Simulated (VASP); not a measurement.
# ScF3 (P4/mmm) in VASP: notebook

ScF3 is run at these levels: r2SCAN; tasks: single point.

All numbers are computed with VASP 6.6.1; they aren't measurements. Logs are shortened: lines on timing, memory, paths and dates and some standing lists are left out, and cuts for length are marked.

## Step 1: The cell of the first run

The structure is tetragonal, space group P4/mmm (No. 123). Conventional cell: a = 3.912 Å, b = 3.912 Å, c = 4.213 Å, α = 90.00°, β = 90.00°, γ = 90.00°. Sc (site symmetry 4/mmm) has 6 F at 1.96 to 2.11 Å within 2.6 Å. F (site symmetry mmm) has 2 Sc at 1.96 Å within 2.6 Å. F (site symmetry 4/mmm) has 2 Sc at 2.11 Å and 8 F at 2.87 Å within 2.9 Å.

## Step 2: Single point, r2SCAN (strain -0.025 along x and y, +0.050 along z)

Contents of POSCAR:

```
ScF3
1.0
    3.9121387500      0.0000000000      0.0000000000
    0.0000000000      3.9121387500      0.0000000000
    0.0000000000      0.0000000000      4.2130725000
Sc F
1 3
Direct
    0.0000000000      0.0000000000      0.0000000000
    0.5000000000      0.0000000000      0.0000000000
    0.0000000000      0.5000000000      0.0000000000
    0.0000000000      0.0000000000      0.5000000000
```

Contents of INCAR.step1:

```
PREC = Accurate
ENCUT = 520
ISMEAR = 0
SIGMA = 0.05
LREAL = F
LASPH = T
NELM = 100
NBANDS = 24
GGA = PE
ALGO = Normal
EDIFF = 1E-4
LWAVE = T
LCHARG = F
```

Contents of INCAR.step2:

```
PREC = Accurate
ENCUT = 520
EDIFF = 1E-6
ISMEAR = 0
SIGMA = 0.05
LREAL = F
LASPH = T
NELM = 100
ALGO = Normal
ISIF = 2
LWAVE = F
LCHARG = F
METAGGA = R2SCAN
LMIXTAU = T
NBANDS = 24
ISTART = 1
```

Contents of KPOINTS:

```
regular mesh
0
Gamma
  6 6 6
```

Potentials or basis: VASP PAW PBE potentials, release 64 (Sc_sv, F).

On the command line:

```
cat potpaw_PBE.64/Sc_sv/POTCAR potpaw_PBE.64/F/POTCAR > POTCAR
cp INCAR.step1 INCAR
mpirun -np 1 vasp_std > vasp.out
cp INCAR.step2 INCAR
mpirun -np 1 vasp_std > vasp.out
```

OUTCAR:

```text
PREC = Accurate
   ENCUT = 520
   EDIFF = 1E-6
   ISMEAR = 0
   LREAL = F
   LASPH = T
   NELM = 100
   ISIF = 2
   METAGGA = R2SCAN
   ISTART = 1

 ion  position               nearest neighbor table
   1  0.000  0.000  0.000-   2 1.96   3 1.96   3 1.96   2 1.96   4 2.11   4 2.11
   2  0.500  0.000  0.000-   1 1.96   1 1.96
   3  0.000  0.500  0.000-   1 1.96   1 1.96
   4  0.000  0.000  0.500-   1 2.11   1 2.11

  LATTYP: Found a simple tetragonal cell.
 ALAT       =     3.9121387500
 C/A-ratio  =     1.0769230769

  Lattice vectors:

 A1 = (   3.9121387500,   0.0000000000,   0.0000000000)
 A2 = (   0.0000000000,   3.9121387500,   0.0000000000)
 A3 = (   0.0000000000,   0.0000000000,   4.2130725000)

Analysis of symmetry for initial positions (statically):
=====================================================================
 Subroutine PRICEL returns:
 Original cell was already a primitive cell.

 Routine SETGRP: Setting up the symmetry group for a
 simple tetragonal supercell.

 Subroutine GETGRP returns: Found 16 space group operations
 (whereof 16 operations were pure point group operations)
 out of a pool of 16 trial point group operations.

The static configuration has the point symmetry D_4h.

Analysis of symmetry for dynamics (positions and initial velocities):
=====================================================================
 Subroutine PRICEL returns:
 Original cell was already a primitive cell.

 Routine SETGRP: Setting up the symmetry group for a
 simple tetragonal supercell.

 Subroutine GETGRP returns: Found 16 space group operations
 (whereof 16 operations were pure point group operations)
 out of a pool of 16 trial point group operations.

The dynamic configuration has the point symmetry D_4h.

 Subroutine INISYM returns: Found 16 space group operations
 (whereof 16 operations are pure point group operations),
 and found     1 'primitive' translations

----------------------------------------------------------------------------------------

                                     Primitive cell

  volume of cell :      64.4804

  direct lattice vectors                    reciprocal lattice vectors
     3.912138750  0.000000000  0.000000000     0.255614656  0.000000000  0.000000000
     0.000000000  3.912138750  0.000000000     0.000000000  0.255614656  0.000000000
     0.000000000  0.000000000  4.213072500     0.000000000  0.000000000  0.237356466

  length of vectors
     3.912138750  3.912138750  4.213072500     0.255614656  0.255614656  0.237356466

  position of ions in fractional coordinates (direct lattice)
     0.000000000  0.000000000  0.000000000
     0.500000000  0.000000000  0.000000000
     0.000000000  0.500000000  0.000000000
     0.000000000  0.000000000  0.500000000

  ion indices of the primitive-cell ions
   primitive index   ion index
                 1           1
                 2           2
                 3           3
                 4           4

----------------------------------------------------------------------------------------

 KPOINTS: regular mesh

Automatic generation of k-mesh.
 Grid dimensions read from file:
 generate k-points for:    6    6    6

 Generating k-lattice:

  Cartesian coordinates                     Fractional coordinates (reciprocal lattice)
     0.042602443  0.000000000  0.000000000     0.166666667  0.000000000  0.000000000
     0.000000000  0.042602443  0.000000000     0.000000000  0.166666667  0.000000000
     0.000000000  0.000000000  0.039559411     0.000000000  0.000000000  0.166666667

  Length of vectors
     0.042602443  0.042602443  0.039559411

  Shift w.r.t. Gamma in fractional coordinates (k-lattice)
     0.000000000  0.000000000  0.000000000

 Subroutine IBZKPT returns following result:
 ===========================================

 Found     40 irreducible k-points:

 Following reciprocal coordinates:
            Coordinates               Weight
  0.000000  0.000000  0.000000      1.000000
  0.166667  0.000000  0.000000      4.000000
  0.333333  0.000000  0.000000      4.000000
[... 51 lines left out ...]
     24      13.6799      0.00000

 k-point     4 :       0.5000    0.0000    0.0000
  band No.  band energies     occupation
      1     -51.5905      2.00000
      2     -30.0882      2.00000
      3     -29.3598      2.00000
      4     -29.1930      2.00000
      5     -25.5194      2.00000
      6     -24.3273      2.00000
[... 16 lines left out ...]
     23       8.8650      0.00000
     24      14.0843      0.00000

 k-point     5 :       0.1667    0.1667    0.0000
  band No.  band energies     occupation
      1     -51.5945      2.00000
      2     -29.5814      2.00000
      3     -29.5763      2.00000
      4     -29.1962      2.00000
      5     -25.2389      2.00000
      6     -25.1052      2.00000
[... 16 lines left out ...]
     23      11.8208      0.00000
     24      12.2473      0.00000

 k-point     6 :       0.3333    0.1667    0.0000
  band No.  band energies     occupation
      1     -51.5905      2.00000
      2     -29.9337      2.00000
      3     -29.5755      2.00000
      4     -29.1930      2.00000
      5     -25.1716      2.00000
      6     -24.5257      2.00000
[... 16 lines left out ...]
     23      10.1160      0.00000
     24      12.6964      0.00000
[... 379 lines left out ...]
 k-point    21 :       0.0000    0.0000    0.3333
  band No.  band energies     occupation
      1     -51.5967      2.00000
      2     -29.4005      2.00000
      3     -29.3645      2.00000
      4     -29.3645      2.00000
      5     -25.6045      2.00000
      6     -25.4352      2.00000
[... 16 lines left out ...]
     23       9.1716      0.00000
     24      14.1269      0.00000

 k-point    22 :       0.1667    0.0000    0.3333
  band No.  band energies     occupation
      1     -51.5947      2.00000
      2     -29.5788      2.00000
      3     -29.3987      2.00000
      4     -29.3629      2.00000
      5     -25.5325      2.00000
      6     -25.1533      2.00000
[... 16 lines left out ...]
     23       9.4217      0.00000
     24      12.5776      0.00000

 k-point    23 :       0.3333    0.0000    0.3333
  band No.  band energies     occupation
      1     -51.5908      2.00000
      2     -29.9335      2.00000
      3     -29.3951      2.00000
      4     -29.3598      2.00000
      5     -25.5164      2.00000
      6     -24.5199      2.00000
[... 16 lines left out ...]
     23      10.0594      0.00000
     24      10.6814      0.00000

 k-point    24 :       0.5000    0.0000    0.3333
  band No.  band energies     occupation
      1     -51.5888      2.00000
      2     -30.0860      2.00000
      3     -29.3933      2.00000
      4     -29.3583      2.00000
      5     -25.5132      2.00000
      6     -24.2144      2.00000
[... 16 lines left out ...]
     23       9.4229      0.00000
     24      10.6989      0.00000

 [... further k-points ...]

------------------------ aborting loop because EDIFF is reached ----------------------------------------

  FORCE on cell =-STRESS in cart. coord.  units (eV):
  Direction    XX          YY          ZZ          XY          YZ          ZX
  --------------------------------------------------------------------------------------
  -------------------------------------------------------------------------------------
  Total        3.8661572      3.8661572     -3.3598567      0.0000000     -0.0000000      0.0000000
  in kB       96.0644412     96.0644412    -83.4841262      0.0000000     -0.0000000      0.0000000
  external PRESSURE =      36.2149187 kB  Pullay stress =       0.0000000 kB

 VOLUME and BASIS-vectors are now :
 -----------------------------------------------------------------------------
  energy-cutoff  :      520.00
  volume of cell :       64.48
      direct lattice vectors                 reciprocal lattice vectors
     3.912138750  0.000000000  0.000000000     0.255614656  0.000000000  0.000000000
     0.000000000  3.912138750  0.000000000     0.000000000  0.255614656  0.000000000
     0.000000000  0.000000000  4.213072500     0.000000000  0.000000000  0.237356466

 POSITION                                       TOTAL-FORCE (eV/Angst)
 -----------------------------------------------------------------------------------
      0.00000      0.00000      0.00000         0.000000      0.000000      0.000000
      1.95607      0.00000      0.00000         0.000000      0.000000      0.000000
      0.00000      1.95607      0.00000         0.000000      0.000000      0.000000
      0.00000      0.00000      2.10654         0.000000      0.000000      0.000000
 -----------------------------------------------------------------------------------
    total drift:                                0.000000      0.000000      0.000000

  FREE ENERGIE OF THE ION-ELECTRON SYSTEM (eV)
  ---------------------------------------------------
  free  energy   TOTEN  =       -37.4335301394 eV

  energy  without entropy=      -37.4335301394  energy(sigma->0) =      -37.43353014
```

It took 95 s on 1 thread of Intel Xeon Platinum 8559C (Emerald Rapids), shared host; peak memory 0.2 GiB.

Results:

- Free energy: -37.4335 eV
- Pressure: 3.6 GPa
- Band gap on the k mesh: 6.85 eV (least direct gap 7.09 eV)

Caveat: the cell differs from its parent crystal (strain -0.025 along x and y, +0.050 along z); the cell stands under pressure; the PAW data sets were made with another functional, which shifts forces and pressure a little.

## Step 3: Single point, r2SCAN (strain +0.025 along x and y, -0.050 along z)

Contents of POSCAR:

```
ScF3
1.0
    4.1127612500      0.0000000000      0.0000000000
    0.0000000000      4.1127612500      0.0000000000
    0.0000000000      0.0000000000      3.8118275000
Sc F
1 3
Direct
    0.0000000000      0.0000000000      0.0000000000
    0.5000000000      0.0000000000      0.0000000000
    0.0000000000      0.5000000000      0.0000000000
    0.0000000000      0.0000000000      0.5000000000
```

Contents of INCAR.step1:

```
SYSTEM = ScF3
PREC = Accurate
ENCUT = 520
ISMEAR = 0
SIGMA = 0.05
LREAL = .FALSE.
LASPH = .TRUE.
NELM = 100
NBANDS = 24
GGA = PE
ALGO = Normal
EDIFF = 1E-4
LWAVE = .TRUE.
LCHARG = .FALSE.
```

Contents of INCAR.step2:

```
SYSTEM = ScF3
PREC = Accurate
ENCUT = 520
EDIFF = 1E-6
ISMEAR = 0
SIGMA = 0.05
LREAL = .FALSE.
LASPH = .TRUE.
NELM = 100
ALGO = Normal
ISIF = 2
LWAVE = .FALSE.
LCHARG = .FALSE.
METAGGA = R2SCAN
LMIXTAU = .TRUE.
NBANDS = 24
ISTART = 1
```

Contents of KPOINTS:

```
Automatic mesh
0
G
  6 6 6
  0 0 0
```

Potentials or basis: VASP PAW PBE potentials, release 64 (Sc_sv, F).

On the command line:

```
cat potpaw_PBE.64/Sc_sv/POTCAR potpaw_PBE.64/F/POTCAR > POTCAR
cp INCAR.step1 INCAR
mpirun -np 1 vasp_std > vasp.out
cp INCAR.step2 INCAR
mpirun -np 1 vasp_std > vasp.out
```

It took 66 s on 1 thread of Intel Xeon Platinum 8559C (Emerald Rapids), shared host; peak memory 0.2 GiB.

The run converged. Its results:

* Free energy: -37.3996 eV
* Pressure: 3.8 GPa
* Band gap on the k mesh: 6.83 eV (least direct gap 7.33 eV)

Stress tensor (GPa, compression positive):
```
-3.58  0.00  0.00
 0.00 -3.58  0.00
 0.00  0.00 18.48
```

Levels at points of the mesh, in eV from the valence-band top:
```tsv
k point	band 13	band 14	band 15	band 16	band 17	band 18	band 19	band 20
(0.00, 0.00, 0.00)	-0.63	-0.51	-0.51	-0.50	6.83	6.83	6.85	8.14
(0.50, 0.00, 0.00)	-1.00	-0.96	-0.81	-0.56	6.86	7.58	7.60	8.52
(0.50, 0.50, 0.00)	-1.86	-0.94	-0.94	-0.01	7.60	7.60	8.19	9.57
(0.00, 0.00, 0.50)	-1.17	-0.68	-0.49	-0.49	6.92	8.01	8.01	8.30
(0.50, 0.00, 0.50)	-0.97	-0.91	-0.83	-0.30	7.66	8.04	8.54	9.00
(0.50, 0.50, 0.50)	-1.96	-0.30	-0.30	0.00	8.25	8.58	8.58	10.86
```

Caveat: the cell differs from its parent crystal (strain +0.025 along x and y, -0.050 along z); the cell stands under pressure; the PAW data sets were made with another functional, which shifts forces and pressure a little. A k mesh can miss the band edges.

## Step 4: Single point, r2SCAN (strain +0.050 along x and y, -0.050 along z)

Edit POSCAR of step 3 so:

```diff
@@ -2,4 +2,4 @@
 1.0
-    4.1127612500      0.0000000000      0.0000000000
-    0.0000000000      4.1127612500      0.0000000000
+    4.2130725000      0.0000000000      0.0000000000
+    0.0000000000      4.2130725000      0.0000000000
     0.0000000000      0.0000000000      3.8118275000
```

Contents of INCAR.step1:

```
PREC     = Accurate       # precision mode
ENCUT    = 520            # plane-wave cutoff, eV
ISMEAR   = 0              # smearing method
SIGMA    = 0.05           # smearing width, eV
LREAL    = False          # projectors in reciprocal space
LASPH    = True           # aspherical terms in the spheres
NELM     = 100            # most SCF steps
NBANDS   = 24             # bands
GGA      = PE             # functional
ALGO     = Normal         # electronic algorithm
EDIFF    = 1E-4           # SCF threshold, eV
LWAVE    = True           # write WAVECAR
LCHARG   = False          # write CHGCAR
```

Contents of INCAR.step2:

```
PREC     = Accurate       # precision mode
ENCUT    = 520            # plane-wave cutoff, eV
EDIFF    = 1E-6           # SCF threshold, eV
ISMEAR   = 0              # smearing method
SIGMA    = 0.05           # smearing width, eV
LREAL    = False          # projectors in reciprocal space
LASPH    = True           # aspherical terms in the spheres
NELM     = 100            # most SCF steps
ALGO     = Normal         # electronic algorithm
ISIF     = 2              # what is computed and relaxed
LWAVE    = False          # write WAVECAR
LCHARG   = False          # write CHGCAR
METAGGA  = R2SCAN         # meta-GGA
LMIXTAU  = True         
NBANDS   = 24             # bands
ISTART   = 1
```

Contents of KPOINTS:

```
Automatic mesh
0
Gamma
  6 6 6
```

On the command line:

```
cat potpaw_PBE.64/Sc_sv/POTCAR potpaw_PBE.64/F/POTCAR > POTCAR
cp INCAR.step1 INCAR
mpirun -np 1 vasp_std > vasp.out
cp INCAR.step2 INCAR
mpirun -np 1 vasp_std > vasp.out
```

Wall time 74 s (1 thread of Intel Xeon Platinum 8559C (Emerald Rapids), shared host); peak memory 0.21 GiB.

The run converged. Its results:

* Free energy: -37.2813 eV
* Pressure: -0.2 GPa
* Band gap on the k mesh: 6.47 eV (least direct gap 6.90 eV)

Stress tensor (GPa, compression positive):
```
-8.72  0.00  0.00
 0.00 -8.72  0.00
 0.00  0.00 16.78
```

Levels at points of the mesh, in eV from the valence-band top:
| k point | band 12 | band 13 | band 14 | band 15 | band 16 | band 17 | band 18 | band 19 | band 20 | band 21 |
| --- | --- | --- | --- | --- | --- | --- | --- | --- | --- | --- |
| (0.00, 0.00, 0.00) | -1.18 | -0.60 | -0.48 | -0.48 | -0.43 | 6.47 | 6.47 | 6.49 | 7.67 | 7.74 |
| (0.50, 0.00, 0.00) | -1.09 | -0.90 | -0.83 | -0.74 | -0.51 | 6.49 | 7.10 | 7.14 | 7.94 | 9.29 |
| (0.50, 0.50, 0.00) | -2.15 | -1.82 | -0.82 | -0.82 | -0.01 | 7.12 | 7.12 | 7.64 | 9.06 | 10.03 |
| (0.00, 0.00, 0.50) | -1.49 | -1.08 | -0.63 | -0.46 | -0.46 | 6.56 | 7.64 | 7.64 | 7.72 | 9.37 |
| (0.50, 0.00, 0.50) | -1.34 | -0.86 | -0.84 | -0.74 | -0.36 | 7.20 | 7.67 | 8.08 | 8.36 | 10.95 |
| (0.50, 0.50, 0.50) | -2.55 | -1.74 | -0.35 | -0.35 | 0.00 | 7.71 | 8.11 | 8.11 | 10.04 | 11.25 |

Caveat: the cell differs from its parent crystal (strain +0.050 along x and y, -0.050 along z); the PAW data sets were made with another functional, which shifts forces and pressure a little. A k mesh can miss the band edges.

## Step 5: Single point, r2SCAN (strain +0.050 along x and y, -0.025 along z)

Edit POSCAR of step 4 so:

```diff
@@ -4,3 +4,3 @@
     0.0000000000      4.2130725000      0.0000000000
-    0.0000000000      0.0000000000      3.8118275000
+    0.0000000000      0.0000000000      3.9121387500
 Sc F
```

Contents of INCAR.step1:

```
PREC = Accurate
ENCUT = 520
ISMEAR = 0
SIGMA = 0.05
LREAL = F
LASPH = T
NELM = 100
NBANDS = 24
GGA = PE
ALGO = Normal
EDIFF = 1E-4
LWAVE = T
LCHARG = F
```

Contents of INCAR.step2:

```
PREC = Accurate
ENCUT = 520
EDIFF = 1E-6
ISMEAR = 0
SIGMA = 0.05
LREAL = F
LASPH = T
NELM = 100
ALGO = Normal
ISIF = 2
LWAVE = F
LCHARG = F
METAGGA = R2SCAN
LMIXTAU = T
NBANDS = 24
ISTART = 1
```

Contents of KPOINTS:

```
regular mesh
0
Gamma
  6 6 6
```

On the command line:

```
cat potpaw_PBE.64/Sc_sv/POTCAR potpaw_PBE.64/F/POTCAR > POTCAR
cp INCAR.step1 INCAR
mpirun -np 1 vasp_std > vasp.out
cp INCAR.step2 INCAR
mpirun -np 1 vasp_std > vasp.out
```

It took 86 s on 1 thread of Intel Xeon Platinum 8559C (Emerald Rapids), shared host; peak memory 0.21 GiB.

Results (log left out):

```
Free energy            : -37.4183 eV
Pressure               : -3.4 GPa
Band gap on the k mesh : 6.41 eV (least direct gap 6.85 eV)
```

Stress tensor (GPa, compression positive):
```
-8.91  0.00  0.00
 0.00 -8.91  0.00
 0.00  0.00  7.60
```

Levels at points of the mesh, in eV from the valence-band top:
| k point | band 12 | band 13 | band 14 | band 15 | band 16 | band 17 | band 18 | band 19 | band 20 | band 21 |
| --- | --- | --- | --- | --- | --- | --- | --- | --- | --- | --- |
| (0.00, 0.00, 0.00) | -1.09 | -0.59 | -0.47 | -0.47 | -0.44 | 6.41 | 6.41 | 6.42 | 7.59 | 7.74 |
| (0.50, 0.00, 0.00) | -1.02 | -0.89 | -0.85 | -0.72 | -0.51 | 6.43 | 7.04 | 7.07 | 7.82 | 9.04 |
| (0.50, 0.50, 0.00) | -1.78 | -1.78 | -0.84 | -0.84 | -0.01 | 7.07 | 7.07 | 7.57 | 8.73 | 9.94 |
| (0.00, 0.00, 0.50) | -1.50 | -1.04 | -0.60 | -0.46 | -0.46 | 6.48 | 7.42 | 7.42 | 7.62 | 9.14 |
| (0.50, 0.00, 0.50) | -1.35 | -0.86 | -0.80 | -0.74 | -0.30 | 7.12 | 7.44 | 7.87 | 8.25 | 10.61 |
| (0.50, 0.50, 0.50) | -2.57 | -1.75 | -0.29 | -0.29 | 0.00 | 7.62 | 7.90 | 7.90 | 9.95 | 10.83 |

Caveat: the cell differs from its parent crystal (strain +0.050 along x and y, -0.025 along z); the cell stands under tension; the PAW data sets were made with another functional, which shifts forces and pressure a little.

## Step 6: The runs side by side

| cell | gap on the mesh (eV) | pressure (GPa) |
| --- | --- | --- |
| a = 3.912, b = 3.912, c = 4.213 Å, 4 atoms | 6.85 | 3.6 |
| a = 4.113, b = 4.113, c = 3.812 Å, 4 atoms | 6.83 | 3.8 |
| a = 4.213, b = 4.213, c = 3.812 Å, 4 atoms | 6.47 | -0.2 |
| a = 4.213, b = 4.213, c = 3.912 Å, 4 atoms | 6.41 | -3.4 |

Alike in all rows: task single point; level r2SCAN; potentials or basis VASP PAW PBE potentials, release 64 (Sc_sv, F); no spin polarisation; k mesh 6 × 6 × 6; cutoff (eV) 520; smearing gaussian 0.05 eV.

Caveats: the PAW data sets were made with another functional, which shifts forces and pressure a little; the cell stands under pressure (at least some runs); the cell stands under tension (at least some runs).

Total energies depend on the potentials used, so only differences within one code and one set of settings carry meaning.
